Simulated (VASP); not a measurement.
# LiPb (R-3m) in VASP: notebook

The runs below take LiPb through single point, with r2SCAN.

All numbers are computed with VASP 6.6.1; they aren't measurements. Logs are shortened: lines on timing, memory, paths and dates and some standing lists are left out, and cuts for length are marked.

## Step 1: The cell of the first run

It takes space group R-3m (No. 166, trigonal). The conventional cell has a = 5.265 Å, b = 5.265 Å, c = 5.553 Å, α = 90.00°, β = 90.00°, γ = 120.00°. Li (site symmetry -3m) has 8 Pb at 2.78 to 3.18 Å and 6 Li at 3.56 Å within 3.7 Å. Within 3.7 Å of Pb (site symmetry -3m) lie 8 Li at 2.78 to 3.18 Å and 6 Pb at 3.56 Å.

## Step 2: Single point, r2SCAN

Contents of POSCAR:

```
LiPb
1.0
    2.6323064429      1.5197628334      1.8508690899
   -2.6323064429      1.5197628334      1.8508690899
    0.0000000000     -3.0395256668      1.8508690898
Li Pb
1 1
Direct
    0.5000000000      0.5000000000      0.5000000000
    0.0000000000      0.0000000000      0.0000000000
```

Contents of INCAR.step1:

```
PREC     = Accurate       # precision mode
ENCUT    = 520            # plane-wave cutoff, eV
ISMEAR   = 0              # smearing method
SIGMA    = 0.15           # smearing width, eV
LREAL    = False          # projectors in reciprocal space
LASPH    = True           # aspherical terms in the spheres
NELM     = 100            # most SCF steps
NBANDS   = 16             # bands
GGA      = PE             # functional
ALGO     = Normal         # electronic algorithm
EDIFF    = 1E-4           # SCF threshold, eV
LWAVE    = True           # write WAVECAR
LCHARG   = False          # write CHGCAR
```

Contents of INCAR.step2:

```
PREC     = Accurate       # precision mode
ENCUT    = 520            # plane-wave cutoff, eV
EDIFF    = 1E-7           # SCF threshold, eV
ISMEAR   = 0              # smearing method
SIGMA    = 0.15           # smearing width, eV
LREAL    = False          # projectors in reciprocal space
LASPH    = True           # aspherical terms in the spheres
NELM     = 100            # most SCF steps
ALGO     = Normal         # electronic algorithm
ISIF     = 2              # what is computed and relaxed
LWAVE    = False          # write WAVECAR
LCHARG   = False          # write CHGCAR
METAGGA  = R2SCAN         # meta-GGA
LMIXTAU  = True         
NBANDS   = 16             # bands
ISTART   = 1
```

Contents of KPOINTS:

```
regular mesh
0
Gamma
  18 18 18
```

Potentials or basis: VASP PAW PBE potentials, release 64 (Li_sv, Pb_d).

Started as:

```bash
> cat potpaw_PBE.64/Li_sv/POTCAR potpaw_PBE.64/Pb_d/POTCAR > POTCAR
> cp INCAR.step1 INCAR
> mpirun -np 1 vasp_std > vasp.out
> cp INCAR.step2 INCAR
> mpirun -np 1 vasp_std > vasp.out
```

OUTCAR:

```text
PREC = Accurate
   ENCUT = 520
   EDIFF = 1E-7
   ISMEAR = 0
   LREAL = False
   LASPH = True
   NELM = 100
   ISIF = 2
   METAGGA = R2SCAN
   ISTART = 1

 ion  position               nearest neighbor table
   1  0.500  0.500  0.500-   2 2.78   2 2.78   2 3.18   2 3.18   2 3.18   2 3.18   2 3.18   2 3.18

   2  0.000  0.000  0.000-   1 2.78   1 2.78   1 3.18   1 3.18   1 3.18   1 3.18   1 3.18   1 3.18

  LATTYP: Found a trigonal (rhomboedric) cell.
 ALAT       =     3.5587122203
 COS(alpha) =    -0.0942514981

  Lattice vectors:

 A1 = (   2.6323064429,   1.5197628334,   1.8508690899)
 A2 = (  -2.6323064429,   1.5197628334,   1.8508690899)
 A3 = (   0.0000000000,  -3.0395256668,   1.8508690898)

Analysis of symmetry for initial positions (statically):
=====================================================================
 Subroutine PRICEL returns:
 Original cell was already a primitive cell.

 Routine SETGRP: Setting up the symmetry group for a
 trigonal (rhombohedral) supercell.

 Subroutine GETGRP returns: Found 12 space group operations
 (whereof 12 operations were pure point group operations)
 out of a pool of 12 trial point group operations.

The static configuration has the point symmetry D_3d.

Analysis of symmetry for dynamics (positions and initial velocities):
=====================================================================
 Subroutine PRICEL returns:
 Original cell was already a primitive cell.

 Routine SETGRP: Setting up the symmetry group for a
 trigonal (rhombohedral) supercell.

 Subroutine GETGRP returns: Found 12 space group operations
 (whereof 12 operations were pure point group operations)
 out of a pool of 12 trial point group operations.

The dynamic configuration has the point symmetry D_3d.

 Subroutine INISYM returns: Found 12 space group operations
 (whereof 12 operations are pure point group operations),
 and found     1 'primitive' translations

----------------------------------------------------------------------------------------

                                     Primitive cell

  volume of cell :      44.4262

  direct lattice vectors                    reciprocal lattice vectors
     2.632306443  1.519762833  1.850869090     0.189947489  0.109666234  0.180095575
    -2.632306443  1.519762833  1.850869090    -0.189947489  0.109666234  0.180095575
     0.000000000 -3.039525667  1.850869090     0.000000000 -0.219332468  0.180095575

  length of vectors
     3.558712220  3.558712220  3.558712220     0.283797723  0.283797723  0.283797723

  position of ions in fractional coordinates (direct lattice)
     0.500000000  0.500000000  0.500000000
     0.000000000  0.000000000  0.000000000

  ion indices of the primitive-cell ions
   primitive index   ion index
                 1           1
                 2           2

----------------------------------------------------------------------------------------

 KPOINTS: regular mesh

Automatic generation of k-mesh.
 Grid dimensions read from file:
 generate k-points for:   18   18   18

 Generating k-lattice:

  Cartesian coordinates                     Fractional coordinates (reciprocal lattice)
     0.010552638  0.006092569  0.010005310     0.055555556 -0.000000000  0.000000000
    -0.010552638  0.006092569  0.010005310    -0.000000000  0.055555556  0.000000000
     0.000000000 -0.012185137  0.010005310     0.000000000  0.000000000  0.055555556

  Length of vectors
     0.015766540  0.015766540  0.015766540

  Shift w.r.t. Gamma in fractional coordinates (k-lattice)
     0.000000000  0.000000000  0.000000000

 Subroutine IBZKPT returns following result:
 ===========================================

 Found    580 irreducible k-points:

 Following reciprocal coordinates:
            Coordinates               Weight
  0.000000  0.000000  0.000000      1.000000
  0.055556 -0.000000  0.000000      6.000000
  0.111111 -0.000000  0.000000      6.000000
  0.166667  0.000000  0.000000      6.000000
  0.222222  0.000000  0.000000      6.000000
  0.277778 -0.000000  0.000000      6.000000
[... 16 lines left out ...]
 -0.277778  0.055556  0.000000     12.000000
 -0.222222  0.055556 -0.000000     12.000000
 [... further k-points ...]
   k-points           NKPTS =    580   k-points in BZ     NKDIM =    580   number of bands    NBANDS=     16
   number of dos      NEDOS =    301   number of ions     NIONS =      2
   total plane-waves  NPLWV =  21952
   dimension x,y,z NGX =    28 NGY =   28 NGZ =   28
   dimension x,y,z NGXF=    56 NGYF=   56 NGZF=   56
   ions per type =               1   1
   NGX,Y,Z   is equivalent  to a cutoff of  13.08, 13.08, 13.08 a.u.
   NGXF,Y,Z  is equivalent  to a cutoff of  26.16, 26.16, 26.16 a.u.
 SYSTEM =  unknown system
   PREC   = accura    normal or accurate (medium, high low for compatibility)
   ISTART =      1    job   : 0-new  1-cont  2-samecut
   ICHARG =      0    charge: 1-file 2-atom 10-const
   ISPIN  =      1    spin polarized calculation?
   LNONCOLLINEAR =      F non collinear calculations
   LSORBIT =      F    spin-orbit coupling
   LASPH  =      T    aspherical Exc in radial PAW
   ENCUT  =  520.0 eV  38.22 Ry    6.18 a.u.   6.62  6.62  6.62*2*pi/ulx,y,z
   NELM   =    100;   NELMIN=  2; NELMDL=  0     # of ELM steps
   EDIFF  = 0.1E-06   stopping-criterion for ELM
   LREAL  =      F    real-space projection
   EDIFFG = 0.1E-05   stopping-criterion for IOM
   NSW    =      0    number of steps for IOM
   IBRION =     -1    ionic relax: 0-MD 1-quasi-New 2-CG
   NFREE  =      0    steps in history (QN), initial steepest desc. (CG)
   ISIF   =      2    stress and relaxation
   ISYM   =      2    0-nonsym 1-usesym 2-fastsym
   POTIM  = 0.5000    time-step for ionic-motion
   TEBEG  =    0.0;   TEEND  =   0.0 temperature during run
   PSTRESS=    0.0 pullay stress
   NELECT =      17.0000    total number of electrons
   NUPDOWN=      -1.0000    fix difference up-down
   EMIN   =  10.00;   EMAX   =-10.00  energy-range for DOS
   EFERMI =   0.00;   METHOD = LEGACY
   ISMEAR =     0;   SIGMA  =   0.15  broadening in eV -4-tet -1-fermi 0-gaus
   EFERMI_NEDOS =   21; number of points for ismear=-14 and -15
   IALGO  =     38    algorithm
   IMIX   =      4    mixing-type and parameters
     AMIX     =   0.40;   BMIX     =  1.00
     AMIX_MAG =   1.60;   BMIX_MAG =  1.00
  volume/ion in A,a.u.               =      22.21       149.90
  Fermi-wavevector in a.u.,A,eV,Ry     =   1.188533  2.246002 19.219749  1.412612
  Thomas-Fermi vector in A             =   2.324661
   LORBIT       =      0    0 simple, 1 ext, 2 COOP (PROOUT), +10 PAW based schemes
   METAGGA = R2SCAN    functional components
   LHFCALC =     F    Hartree Fock is set to
   AEXX    =    0.0000 exact exchange contribution
   IVDW    =     0    specifies the selected vdW correction
   LEPSILON=     F    determine dielectric tensor
   LRPA    =     F    only Hartree local field effects (RPA)
 non-spin polarized calculation
 Gauss-broadening in eV      SIGMA  =   0.15
  energy-cutoff  :      520.00
  volume of cell :       44.43
 maximum number of plane-waves:      1214
   NGX = 13   NGY = 13   NGZ = 13

 number of electron      17.0000018 magnetization

 Free energy of the ion-electron system (eV)
  ---------------------------------------------------
  ext. energy  EPLUGINS =         0.00000000
  ---------------------------------------------------
  free energy    TOTEN  =       -59.24403345 eV

  energy without entropy =      -59.23731801  energy(sigma->0) =      -59.24067573

 E-fermi :   5.4516     XC(G=0): -10.1586

 val. band max:        5.4514557282   @ k =   0.5000   0.3889   0.3333
 cond. band min:       5.4607562772   @ k =   0.3889   0.2222   0.0000
 fundamental gap:      0.0093005490
 Fermi energy:         5.4515749249

 k-point     1 :       0.0000    0.0000    0.0000
  band No.  band energies     occupation
      1     -42.9934      2.00000
      2     -12.0372      2.00000
      3     -12.0372      2.00000
      4     -11.8123      2.00000
      5     -11.7813      2.00000
      6     -11.7813      2.00000
[... 8 lines left out ...]
     15      17.3859      0.00000
     16      19.9967      0.00000

 k-point     2 :       0.0556   -0.0000    0.0000
  band No.  band energies     occupation
      1     -42.9933      2.00000
      2     -12.0368      2.00000
      3     -12.0304      2.00000
      4     -11.8139      2.00000
      5     -11.7835      2.00000
      6     -11.7821      2.00000
[... 8 lines left out ...]
     15      17.2883      0.00000
     16      19.7372      0.00000

 k-point     3 :       0.1111   -0.0000    0.0000
  band No.  band energies     occupation
      1     -42.9932      2.00000
      2     -12.0357      2.00000
      3     -12.0111      2.00000
      4     -11.8189      2.00000
      5     -11.7898      2.00000
      6     -11.7838      2.00000
[... 8 lines left out ...]
     15      16.9584      0.00000
     16      19.3974      0.00000

 k-point     4 :       0.1667    0.0000    0.0000
  band No.  band energies     occupation
      1     -42.9931      2.00000
      2     -12.0340      2.00000
      3     -11.9816      2.00000
      4     -11.8274      2.00000
      5     -11.7994      2.00000
      6     -11.7852      2.00000
[... 8 lines left out ...]
     15      16.3967      0.00000
     16      19.2808      0.00000
[... 324 lines left out ...]
 k-point    22 :      -0.3333    0.0556   -0.0000
  band No.  band energies     occupation
      1     -42.9925      2.00000
      2     -12.0231      2.00000
      3     -11.8864      2.00000
      4     -11.8485      2.00000
      5     -11.8368      2.00000
      6     -11.7874      2.00000
[... 8 lines left out ...]
     15      17.6860      0.00000
     16      18.8577      0.00000

 k-point    23 :      -0.2778    0.0556    0.0000
  band No.  band energies     occupation
      1     -42.9927      2.00000
      2     -12.0249      2.00000
      3     -11.9081      2.00000
      4     -11.8496      2.00000
      5     -11.8256      2.00000
      6     -11.7880      2.00000
[... 8 lines left out ...]
     15      17.9374      0.00000
     16      18.9658      0.00000

 k-point    24 :      -0.2222    0.0556   -0.0000
  band No.  band energies     occupation
      1     -42.9929      2.00000
      2     -12.0269      2.00000
      3     -11.9433      2.00000
      4     -11.8394      2.00000
      5     -11.8133      2.00000
      6     -11.7881      2.00000
[... 8 lines left out ...]
     15      16.7069      0.00000
     16      19.0820      0.00000

 [... further k-points ...]
[... 5 lines left out ...]
  --------------------------------------------------------------------------------------
  -------------------------------------------------------------------------------------
  Total       -0.6111831     -0.6111831      1.4342071     -0.0000000     -0.0000000      0.0000000
  in kB      -22.0415784    -22.0415784     51.7229441     -0.0000000     -0.0000000      0.0000000
  external PRESSURE =       2.5465958 kB  Pullay stress =       0.0000000 kB

 VOLUME and BASIS-vectors are now :
 -----------------------------------------------------------------------------
  energy-cutoff  :      520.00
  volume of cell :       44.43
      direct lattice vectors                 reciprocal lattice vectors
     2.632306443  1.519762833  1.850869090     0.189947489  0.109666234  0.180095575
    -2.632306443  1.519762833  1.850869090    -0.189947489  0.109666234  0.180095575
     0.000000000 -3.039525667  1.850869090     0.000000000 -0.219332468  0.180095575

 POSITION                                       TOTAL-FORCE (eV/Angst)
 -----------------------------------------------------------------------------------
      0.00000      0.00000      2.77630         0.000000      0.000000      0.000000
      0.00000      0.00000      0.00000         0.000000     -0.000000     -0.000000
 -----------------------------------------------------------------------------------
    total drift:                               -0.000000     -0.000000      0.000000

  FREE ENERGIE OF THE ION-ELECTRON SYSTEM (eV)
  ---------------------------------------------------
  free  energy   TOTEN  =       -59.2440334512 eV

  energy  without entropy=      -59.2373180116  energy(sigma->0) =      -59.24067573
```

Wall time 22 min (1 thread of Intel Xeon Platinum 8259CL at 2.50GHz (Skylake/Cascade Lake), shared host); peak memory 0.48 GiB.

What came out:

- Free energy: -59.2440 eV
- Band gap on the k mesh: zero (an odd number of electrons rules out a gap without spin polarisation)

Caveat: the cutoff is under 1.25 times the usual one of these potentials, so pressure, stress and relaxed cells hold a basis-set (Pulay) error; the PAW data sets were made with another functional, which shifts forces and pressure a little; spin-orbit coupling is left out, which moves the levels of the heavy elements.

[end of part 1 of 2]

The gap in the log of VASP goes by the Fermi energy; the results here count the filled bands.